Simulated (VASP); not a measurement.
A run of VASP 6.6.1:

The input INCAR:

```
ALGO = Normal
EDIFF = 1E-8
EFERMI = MIDGAP
ELPH_FERMI_NEDOS = 2001
ELPH_ISMEAR = -24
ELPH_MODE = TRANSPORT
ELPH_SCATTERING_APPROX = CRTA
ELPH_SELFEN_MU_RANGE = -0.5 0.5 11
ELPH_SELFEN_TEMPS = 300 600
ENCUT = 380
GGA = PE
ISMEAR = 0
KPAR = 4
LASPH = True
LCHARG = False
LREAL = False
LWAVE = False
NELM = 100
PREC = Accurate
SIGMA = 0.01
TRANSPORT_NEDOS = 2001
TRANSPORT_RELAXATION_TIME = 1E-14
```

KPOINTS

```
k-points
0
Gamma
  6 6 6
```

File KPOINTS_ELPH:

```
Automatic mesh
0
Gamma
  33 33 33
  0 0 0
```

Contents of POSCAR:

```
GaAs
1.0
    0.0000000000      2.8268500000      2.8268500000
    2.8268500000      0.0000000000      2.8268500000
    2.8268500000      2.8268500000      0.0000000000
As Ga
1 1
Direct
    0.7500000000      0.7500000000      0.7500000000
    0.0000000000      0.0000000000      0.0000000000
```

Potentials or basis: VASP PAW PBE potentials, release 64 (As, Ga_d).

The run is started by

```console
$ cat potpaw_PBE.64/As/POTCAR potpaw_PBE.64/Ga_d/POTCAR > POTCAR
$ mpirun -np 4 vasp_std > vasp.out
```

Hardware: 4 MPI ranks on Intel(R) Xeon(R) 6975P-C (Granite Rapids), on a shared host.

**Question.** Estimate the wall time of this run.

**Answer.** Run time: 49 s on 4 MPI ranks on Intel(R) Xeon(R) 6975P-C (Granite Rapids) (shared host), peak memory 0.39 GiB a rank. Counts: scf iterations 16, k points 16.
